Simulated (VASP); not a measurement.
TePtSe:

```
Pt Te Se
1.0
     3.90767    0.00000    0.00000
    -1.95383    3.38414    0.00000
     0.00000    0.00000    5.34241
Pt Te Se
1 1 1
Direct
  0.33333 0.66667 0.99249
  0.00000 0.00000 0.25261
  0.66667 0.33333 0.75490
```

The cell comes from a database or a generator and needn't be the stable form of this composition.

| Property | Result |
| --- | --- |
| Program | VASP 6.6.1 |
| Task | relaxation of cell and atoms |
| Functional | PBE |
| Potentials or basis | VASP PAW PBE potentials, release 64 (Pt, Te, Se) |
| Cutoff | 600 eV |
| k mesh | 8 × 8 × 5 |
| Occupations | fermi-dirac, width 0.05 eV |
| Spin | no spin polarisation |

At the start: pressure 1.9 GPa; volume 23.55 Å³/atom.

Task: How do energy, volume and symmetry change on relaxing?

Result: Over 13 steps the energy falls by 3.8 meV/atom and the volume is 23.52 Å³/atom (-0.1 %); space group P3m1 (No. 156, to 0.05 Å).

The path:
```csv
step,energy change (eV),largest force (eV/Å),pressure (GPa),volume (Å³)
1,0.0000,0.2497,1.92,70.65
2,0.0095,0.3390,-2.75,73.58
3,-0.0084,0.0179,-0.11,71.81
4,-0.0084,0.0179,-0.08,71.79
5,-0.0092,0.0180,-0.06,71.71
6,-0.0099,0.0745,-0.03,71.54
7,-0.0103,0.0501,-0.13,71.44
8,-0.0109,0.0368,-0.36,71.14
9,-0.0111,0.0408,-0.28,71.02
10,-0.0114,0.0532,-0.01,70.65
11,-0.0114,0.0542,0.02,70.61
12,-0.0114,0.0426,0.01,70.60
13,-0.0115,0.0072,0.00,70.56
```

Final structure:
```
Pt Te Se
1.0
     3.94993    0.00000    0.00000
    -1.97497    3.42074    0.00000
     0.00000    0.00000    5.22214
Pt Te Se
1 1 1
Direct
  0.33333 0.66667 0.99187
  0.00000 0.00000 0.25796
  0.66667 0.33333 0.75017
```

Cost: the PBE cell relaxation behind this (3 atoms in its input) took 2.6 min (wall time) on one MPI rank of Intel Xeon Platinum 8559C (Emerald Rapids). The command was `mpirun -np 1 vasp_std > vasp.out`. The host was shared, so the time is rough.
